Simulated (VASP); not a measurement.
# Re3Pt (P-6m2) in VASP: notebook, part 2 of 2

VASP 6.6.1.

### 3 Single point, PBEsol

File INCAR:

```
ALGO = Normal ; EDIFF = 1E-6
ENCUT = 520 ; GGA = PS
ISIF = 2 ; ISMEAR = -1
LASPH = True ; LCHARG = False
LREAL = False ; LWAVE = False
NBANDS = 24 ; NELM = 80
PREC = Accurate ; SIGMA = 0.1
```

File KPOINTS:

```
k-points
0
Gamma
  5 5 2
```

File POSCAR:

```
Re3Pt
1.0
    2.7881280000      0.0000000000      0.0000000000
   -1.3940640000      2.4145900000      0.0000000000
    0.0000000000      0.0000000000      9.0038920000
Re Pt
3 1
Direct
    0.0000000000      0.0000000000      0.5000000000
    0.6666666667      0.3333333333      0.2540980000
    0.6666666667      0.3333333333      0.7459020000
    0.0000000000      0.0000000000      0.0000000000
```

Potentials or basis: VASP PAW PBE potentials, release 64 (Re, Pt).

Command:

```sh
$ cat potpaw_PBE.64/Re/POTCAR potpaw_PBE.64/Pt/POTCAR > POTCAR
$ mpirun -np 1 vasp_std > vasp.out
```

OUTCAR:

```text
EDIFF = 1E-6
   ENCUT = 520
   GGA = PS
   ISIF = 2
   ISMEAR = -1
   LASPH = True
   LREAL = False
   NELM = 80
   PREC = Accurate

 ion  position               nearest neighbor table
   1  0.000  0.000  0.500-   2 2.74   3 2.74   2 2.74   3 2.74   2 2.74   3 2.74
   2  0.667  0.333  0.254-   1 2.74   1 2.74   1 2.74   4 2.80   4 2.80   4 2.80
   3  0.667  0.333  0.746-   1 2.74   1 2.74   1 2.74   4 2.80   4 2.80   4 2.80
   4  0.000  0.000  0.000-   2 2.80   3 2.80   2 2.80   3 2.80   2 2.80   3 2.80

  LATTYP: Found a hexagonal cell.
 ALAT       =     2.7881280000
 C/A-ratio  =     3.2293682356

  Lattice vectors:

 A1 = (   2.7881280000,   0.0000000000,   0.0000000000)
 A2 = (  -1.3940640000,   2.4145900000,   0.0000000000)
 A3 = (   0.0000000000,   0.0000000000,   9.0038920000)

Analysis of symmetry for initial positions (statically):
=====================================================================
 Subroutine PRICEL returns:
 Original cell was already a primitive cell.

 Routine SETGRP: Setting up the symmetry group for a
 hexagonal supercell.

 Subroutine GETGRP returns: Found 12 space group operations
 (whereof 12 operations were pure point group operations)
 out of a pool of 24 trial point group operations.

The static configuration has the point symmetry D_3h.

Analysis of symmetry for dynamics (positions and initial velocities):
=====================================================================
 Subroutine PRICEL returns:
 Original cell was already a primitive cell.

 Routine SETGRP: Setting up the symmetry group for a
 hexagonal supercell.

 Subroutine GETGRP returns: Found 12 space group operations
 (whereof 12 operations were pure point group operations)
 out of a pool of 24 trial point group operations.

The dynamic configuration has the point symmetry D_3h.

 Subroutine INISYM returns: Found 12 space group operations
 (whereof 12 operations are pure point group operations),
 and found     1 'primitive' translations

----------------------------------------------------------------------------------------

                                     Primitive cell

  volume of cell :      60.6159

  direct lattice vectors                    reciprocal lattice vectors
     2.788128000  0.000000000  0.000000000     0.358663591  0.207074493  0.000000000
    -1.394064000  2.414590000  0.000000000     0.000000000  0.414148986  0.000000000
     0.000000000  0.000000000  9.003892000     0.000000000  0.000000000  0.111063082

  length of vectors
     2.788128000  2.788128280  9.003892000     0.414149028  0.414148986  0.111063082

  position of ions in fractional coordinates (direct lattice)
     0.000000000  0.000000000  0.500000000
     0.666666667  0.333333333  0.254098000
     0.666666667  0.333333333  0.745902000
     0.000000000  0.000000000  0.000000000

  ion indices of the primitive-cell ions
   primitive index   ion index
                 1           1
                 2           2
                 3           3
                 4           4

----------------------------------------------------------------------------------------

 KPOINTS: k-points

Automatic generation of k-mesh.
 Grid dimensions read from file:
 generate k-points for:    5    5    2

 Generating k-lattice:

  Cartesian coordinates                     Fractional coordinates (reciprocal lattice)
     0.071732718  0.041414899  0.000000000     0.200000000 -0.000000000  0.000000000
     0.000000000  0.082829797  0.000000000     0.000000000  0.200000000  0.000000000
     0.000000000  0.000000000  0.055531541     0.000000000  0.000000000  0.500000000

  Length of vectors
     0.082829806  0.082829797  0.055531541

  Shift w.r.t. Gamma in fractional coordinates (k-lattice)
     0.000000000  0.000000000  0.000000000

 Subroutine IBZKPT returns following result:
 ===========================================

 Found     10 irreducible k-points:

 Following reciprocal coordinates:
            Coordinates               Weight
  0.000000  0.000000  0.000000      1.000000
  0.200000  0.000000  0.000000      6.000000
  0.400000  0.000000  0.000000      6.000000
  0.200000  0.200000  0.000000      6.000000
  0.400000  0.200000  0.000000      6.000000
  0.000000  0.000000  0.500000      1.000000
  0.200000  0.000000  0.500000      6.000000
  0.400000  0.000000  0.500000      6.000000
  0.200000  0.200000  0.500000      6.000000
  0.400000  0.200000  0.500000      6.000000
   k-points           NKPTS =     10   k-points in BZ     NKDIM =     10   number of bands    NBANDS=     24
   number of dos      NEDOS =    301   number of ions     NIONS =      4
   total plane-waves  NPLWV =  40320
   dimension x,y,z NGX =    24 NGY =   24 NGZ =   70
   dimension x,y,z NGXF=    48 NGYF=   48 NGZF=  140
   ions per type =               3   1
   NGX,Y,Z   is equivalent  to a cutoff of  14.31, 14.31, 12.92 a.u.
   NGXF,Y,Z  is equivalent  to a cutoff of  28.62, 28.62, 25.85 a.u.
 SYSTEM =  unknown system
   PREC   = accura    normal or accurate (medium, high low for compatibility)
   ISTART =      0    job   : 0-new  1-cont  2-samecut
   ICHARG =      2    charge: 1-file 2-atom 10-const
   ISPIN  =      1    spin polarized calculation?
   LNONCOLLINEAR =      F non collinear calculations
   LSORBIT =      F    spin-orbit coupling
   LASPH  =      T    aspherical Exc in radial PAW
   ENCUT  =  520.0 eV  38.22 Ry    6.18 a.u.   5.18  5.18 16.74*2*pi/ulx,y,z
   NELM   =     80;   NELMIN=  2; NELMDL= -5     # of ELM steps
   EDIFF  = 0.1E-05   stopping-criterion for ELM
   LREAL  =      F    real-space projection
   EDIFFG = 0.1E-04   stopping-criterion for IOM
   NSW    =      0    number of steps for IOM
   IBRION =     -1    ionic relax: 0-MD 1-quasi-New 2-CG
   NFREE  =      0    steps in history (QN), initial steepest desc. (CG)
   ISIF   =      2    stress and relaxation
   ISYM   =      2    0-nonsym 1-usesym 2-fastsym
   POTIM  = 0.5000    time-step for ionic-motion
   TEBEG  =    0.0;   TEEND  =   0.0 temperature during run
   PSTRESS=    0.0 pullay stress
   NELECT =      31.0000    total number of electrons
   NUPDOWN=      -1.0000    fix difference up-down
   EMIN   =  10.00;   EMAX   =-10.00  energy-range for DOS
   EFERMI =   0.00;   METHOD = LEGACY
   ISMEAR =    -1;   SIGMA  =   0.10  broadening in eV -4-tet -1-fermi 0-gaus
   EFERMI_NEDOS =   21; number of points for ismear=-14 and -15
   IALGO  =     38    algorithm
   IMIX   =      4    mixing-type and parameters
     AMIX     =   0.40;   BMIX     =  1.00
     AMIX_MAG =   1.60;   BMIX_MAG =  1.00
  volume/ion in A,a.u.               =      15.15       102.26
  Fermi-wavevector in a.u.,A,eV,Ry     =   1.309182  2.473995 23.319798  1.713957
  Thomas-Fermi vector in A             =   2.439798
   LORBIT       =      0    0 simple, 1 ext, 2 COOP (PROOUT), +10 PAW based schemes
   GGA     = PS    functional components
   LHFCALC =     F    Hartree Fock is set to
   AEXX    =    0.0000 exact exchange contribution
   IVDW    =     0    specifies the selected vdW correction
   LEPSILON=     F    determine dielectric tensor
   LRPA    =     F    only Hartree local field effects (RPA)
 non-spin polarized calculation
  energy-cutoff  :      520.00
  volume of cell :       60.62
 maximum number of plane-waves:      1647
 NGX is ok and might be reduce to    24
   NGX = 11   NGY = 11   NGZ = 33

 number of electron      30.9999999 magnetization

 Free energy of the ion-electron system (eV)
  ---------------------------------------------------
  ext. energy  EPLUGINS =         0.00000000
  ---------------------------------------------------
  free energy    TOTEN  =       -47.10378997 eV

  energy without entropy =      -46.96872229  energy(sigma->0) =      -47.03625613

 E-fermi :   8.4494     XC(G=0): -13.6509

 val. band max:        8.3846950171   @ k =   0.2000   0.2000   0.0000
 cond. band min:       8.5312822838   @ k =   0.2000   0.2000   0.5000
 fundamental gap:      0.1465872668
 Fermi energy:         8.4494428325

 k-point     1 :       0.0000    0.0000    0.0000
  band No.  band energies     occupation
      1      -1.5999      2.00000
      2       0.5199      2.00000
      3       0.8076      2.00000
      4       1.6584      2.00000
      5       4.5155      2.00000
      6       4.6691      2.00000
[... 259 lines left out ...]
     23      14.7699      0.00000
     24      15.4035      0.00000

------------------------ aborting loop because EDIFF is reached ----------------------------------------

  FORCE on cell =-STRESS in cart. coord.  units (eV):
  Direction    XX          YY          ZZ          XY          YZ          ZX
  --------------------------------------------------------------------------------------
  -------------------------------------------------------------------------------------
  Total       -3.9015441     -3.9015452     -6.0573905      0.0000000      0.0000000      0.0000000
  in kB     -103.1242307   -103.1242583   -160.1067967      0.0000000      0.0000000      0.0000000
  external PRESSURE =    -122.1184286 kB  Pullay stress =       0.0000000 kB

 VOLUME and BASIS-vectors are now :
 -----------------------------------------------------------------------------
  energy-cutoff  :      520.00
  volume of cell :       60.62
      direct lattice vectors                 reciprocal lattice vectors
     2.788128000  0.000000000  0.000000000     0.358663591  0.207074493  0.000000000
    -1.394064000  2.414590000  0.000000000     0.000000000  0.414148986  0.000000000
     0.000000000  0.000000000  9.003892000     0.000000000  0.000000000  0.111063082

 POSITION                                       TOTAL-FORCE (eV/Angst)
 -----------------------------------------------------------------------------------
      0.00000      0.00000      4.50195        -0.000000      0.000000      0.000000
      1.39406      0.80486      2.28787         0.000000     -0.000000     -0.035695
      1.39406      0.80486      6.71602         0.000000     -0.000000      0.035695
      0.00000      0.00000      0.00000         0.000000      0.000000      0.000000
 -----------------------------------------------------------------------------------
    total drift:                                0.000000     -0.000001      0.000000

  FREE ENERGIE OF THE ION-ELECTRON SYSTEM (eV)
  ---------------------------------------------------
  free  energy   TOTEN  =       -47.1037899660 eV

  energy  without entropy=      -46.9687222930  energy(sigma->0) =      -47.03625613
```

It took 46 s on 1 thread of Intel Xeon 8259CL, shared host; peak memory 0.19 GiB.

Results:

```yaml
Free_energy: -47.1038 eV
Pressure: -12.2 GPa
Largest_force: 0.036 eV/Å
Band_gap_on_the_k_mesh: zero (an odd number of electrons rules out a gap without spin polarisation)
```

Forces on the atoms (eV/Å):
```
Re   0.000  0.000  0.000
Re   0.000  0.000 -0.036
Re   0.000  0.000  0.036
Pt   0.000  0.000  0.000
```

Caveat: the k points lie up to 0.52 Å⁻¹ apart, too coarse for converged energies and pressures of a metal; the PAW data sets were made with another functional, which shifts forces and pressure a little; spin-orbit coupling is left out, which moves the levels of the heavy elements.

### 4 Single point, PBEsol

File INCAR:

```
PREC = Accurate ; ENCUT = 520
EDIFF = 1E-6 ; ISMEAR = -1
SIGMA = 0.1 ; LREAL = F
LASPH = T ; NELM = 80
ALGO = Normal ; ISIF = 2
LWAVE = F ; LCHARG = T
GGA = PS ; LELF = T
LVHAR = T ; NBANDS = 24
```

File KPOINTS:

```
Automatic mesh
0
Gamma
  6 6 2
```

POSCAR is that of step 3.

Potentials or basis: VASP PAW PBE potentials, release 64 (Re, Pt).

Command:

```sh
$ cat potpaw_PBE.64/Re/POTCAR potpaw_PBE.64/Pt/POTCAR > POTCAR
$ mpirun -np 1 vasp_std > vasp.out
```

OUTCAR:

```text
PREC = Accurate
   ENCUT = 520
   EDIFF = 1E-6
   ISMEAR = -1
   LREAL = F
   LASPH = T
   NELM = 80
   ISIF = 2
   GGA = PS

 ion  position               nearest neighbor table
   1  0.000  0.000  0.500-   2 2.74   3 2.74   2 2.74   3 2.74   2 2.74   3 2.74
   2  0.667  0.333  0.254-   1 2.74   1 2.74   1 2.74   4 2.80   4 2.80   4 2.80
   3  0.667  0.333  0.746-   1 2.74   1 2.74   1 2.74   4 2.80   4 2.80   4 2.80
   4  0.000  0.000  0.000-   2 2.80   3 2.80   2 2.80   3 2.80   2 2.80   3 2.80

  LATTYP: Found a hexagonal cell.
 ALAT       =     2.7881280000
 C/A-ratio  =     3.2293682356

  Lattice vectors:

 A1 = (   2.7881280000,   0.0000000000,   0.0000000000)
 A2 = (  -1.3940640000,   2.4145900000,   0.0000000000)
 A3 = (   0.0000000000,   0.0000000000,   9.0038920000)

Analysis of symmetry for initial positions (statically):
=====================================================================
 Subroutine PRICEL returns:
 Original cell was already a primitive cell.

 Routine SETGRP: Setting up the symmetry group for a
 hexagonal supercell.

 Subroutine GETGRP returns: Found 12 space group operations
[... 157 lines left out ...]

 E-fermi :   8.5886     XC(G=0): -13.6432

 val. band max:        8.5706246947   @ k =   0.5000   0.0000   0.0000
 cond. band min:       8.6050611432   @ k =   0.3333   0.3333   0.0000
 fundamental gap:      0.0344364485
 Fermi energy:         8.5886172725

 k-point     1 :       0.0000    0.0000    0.0000
  band No.  band energies     occupation
      1      -1.6314      2.00000
      2       0.4246      2.00000
      3       0.8958      2.00000
      4       1.6690      2.00000
      5       4.4818      2.00000
      6       4.4818      2.00000
[... 367 lines left out ...]
     23      15.3581      0.00000
     24      15.4187      0.00000

------------------------ aborting loop because EDIFF is reached ----------------------------------------

  FORCE on cell =-STRESS in cart. coord.  units (eV):
  Direction    XX          YY          ZZ          XY          YZ          ZX
  --------------------------------------------------------------------------------------
  -------------------------------------------------------------------------------------
  Total       -5.1500949     -5.1500963     -4.9021424      0.0000000      0.0000000     -0.0000000
  in kB     -136.1254834   -136.1255198   -129.5716897      0.0000000      0.0000000     -0.0000000
  external PRESSURE =    -133.9408976 kB  Pullay stress =       0.0000000 kB

 VOLUME and BASIS-vectors are now :
 -----------------------------------------------------------------------------
  energy-cutoff  :      520.00
  volume of cell :       60.62
      direct lattice vectors                 reciprocal lattice vectors
     2.788128000  0.000000000  0.000000000     0.358663591  0.207074493  0.000000000
    -1.394064000  2.414590000  0.000000000     0.000000000  0.414148986  0.000000000
     0.000000000  0.000000000  9.003892000     0.000000000  0.000000000  0.111063082

 POSITION                                       TOTAL-FORCE (eV/Angst)
 -----------------------------------------------------------------------------------
      0.00000      0.00000      4.50195        -0.000000     -0.000000      0.000000
      1.39406      0.80486      2.28787         0.000000     -0.000000      0.060593
      1.39406      0.80486      6.71602        -0.000000      0.000000     -0.060593
      0.00000      0.00000      0.00000        -0.000000     -0.000000      0.000000
 -----------------------------------------------------------------------------------
    total drift:                                0.000000     -0.000000      0.000000

  FREE ENERGIE OF THE ION-ELECTRON SYSTEM (eV)
  ---------------------------------------------------
  free  energy   TOTEN  =       -47.3057064915 eV

  energy  without entropy=      -47.1950141603  energy(sigma->0) =      -47.25036033
```

OSZICAR:

```text
N       E                     dE             d eps       ncg     rms          rms(c)
DAV:   1     0.125794533870E+03    0.12579E+03   -0.14296E+04  1344   0.152E+03
DAV:   2    -0.407431953508E+02   -0.16654E+03   -0.14547E+03  1144   0.438E+02
DAV:   3    -0.506033644593E+02   -0.98602E+01   -0.91421E+01  1144   0.122E+02
DAV:   4    -0.510323520134E+02   -0.42899E+00   -0.41988E+00  1096   0.304E+01
DAV:   5    -0.510594845223E+02   -0.27133E-01   -0.27116E-01  1128   0.863E+00    0.522E+01
DAV:   6    -0.506828613988E+02    0.37662E+00   -0.26262E+01  1216   0.598E+01    0.294E+01
DAV:   7    -0.517809337802E+02   -0.10981E+01   -0.33318E+01  1296   0.913E+01    0.153E+01
DAV:   8    -0.475166339606E+02    0.42643E+01   -0.26093E+01  1304   0.815E+01    0.457E+00
DAV:   9    -0.473193712816E+02    0.19726E+00   -0.12691E+00  1192   0.137E+01    0.242E+00
DAV:  10    -0.473188792881E+02    0.49199E-03   -0.85687E-02  1200   0.435E+00    0.114E+00
DAV:  11    -0.473128496134E+02    0.60297E-02   -0.99034E-03  1304   0.184E+00    0.121E+00
DAV:  12    -0.473063051991E+02    0.65444E-02   -0.64931E-03  1304   0.167E+00    0.253E-01
DAV:  13    -0.473057411571E+02    0.56404E-03   -0.16134E-03  1240   0.607E-01    0.131E-01
DAV:  14    -0.473057061907E+02    0.34966E-04   -0.22470E-04  1144   0.159E-01    0.172E-02
DAV:  15    -0.473057064915E+02   -0.30082E-06   -0.81186E-06   928   0.407E-02
   1 F= -.47305706E+02 E0= -.47250360E+02  d E =-.110692E+00
```

Wall time 60 s (1 thread of Intel Xeon 8259CL, shared host); peak memory 0.19 GiB.

What came out:

```
Free energy            : -47.3057 eV
Pressure               : -13.4 GPa
Largest force          : 0.061 eV/Å
Band gap on the k mesh : zero (an odd number of electrons rules out a gap without spin polarisation)
```

Forces in eV/Å, atoms in the order of the input:
```
Re   0.000  0.000  0.000
Re   0.000  0.000  0.061
Re   0.000  0.000 -0.061
Pt   0.000  0.000  0.000
```

Levels at points of the mesh, in eV from the Fermi level:
```
           k point  band 11  band 12  band 13  band 14  band 15  band 16  band 17  band 18  band 19  band 20
(0.00, 0.00, 0.00)    -1.80    -1.77    -1.77    -1.33    -1.33    -1.10    -1.10     0.03     0.92     0.92
(0.50, 0.00, 0.00)    -1.66    -1.06    -0.57    -0.02     0.15     0.44     2.16     3.27     3.69     3.81
(0.00, 0.00, 0.50)    -1.68    -1.65    -1.65    -1.53    -1.53    -1.32    -0.87    -0.87     0.63     0.63
(0.50, 0.00, 0.50)    -1.59    -0.85    -0.51     0.26     0.27     1.03     2.02     2.60     3.71     3.89
```

Caveat: the k points lie up to 0.43 Å⁻¹ apart, too coarse for converged energies and pressures of a metal; the PAW data sets were made with another functional, which shifts forces and pressure a little; spin-orbit coupling is left out, which moves the levels of the heavy elements.

### 5 Overview

```tsv
k mesh	gap on the mesh (eV)	pressure (GPa)	largest force (eV/Å)
4 × 4 × 1	none	-14.1	0.45
5 × 5 × 2	none	-12.2	0.04
6 × 6 × 2	none	-13.4	0.06
```

Alike in all rows: task single point; level PBEsol; potentials or basis VASP PAW PBE potentials, release 64 (Re, Pt); no spin polarisation; cell as given; cutoff (eV) 520; smearing fermi-dirac 0.1 eV.

Caveats: all runs use coarse meshes; the PAW data sets were made with another functional, which shifts forces and pressure a little; spin-orbit coupling is left out, which moves the levels of the heavy elements.

Absolute energies hang on the potentials; compare differences alone.
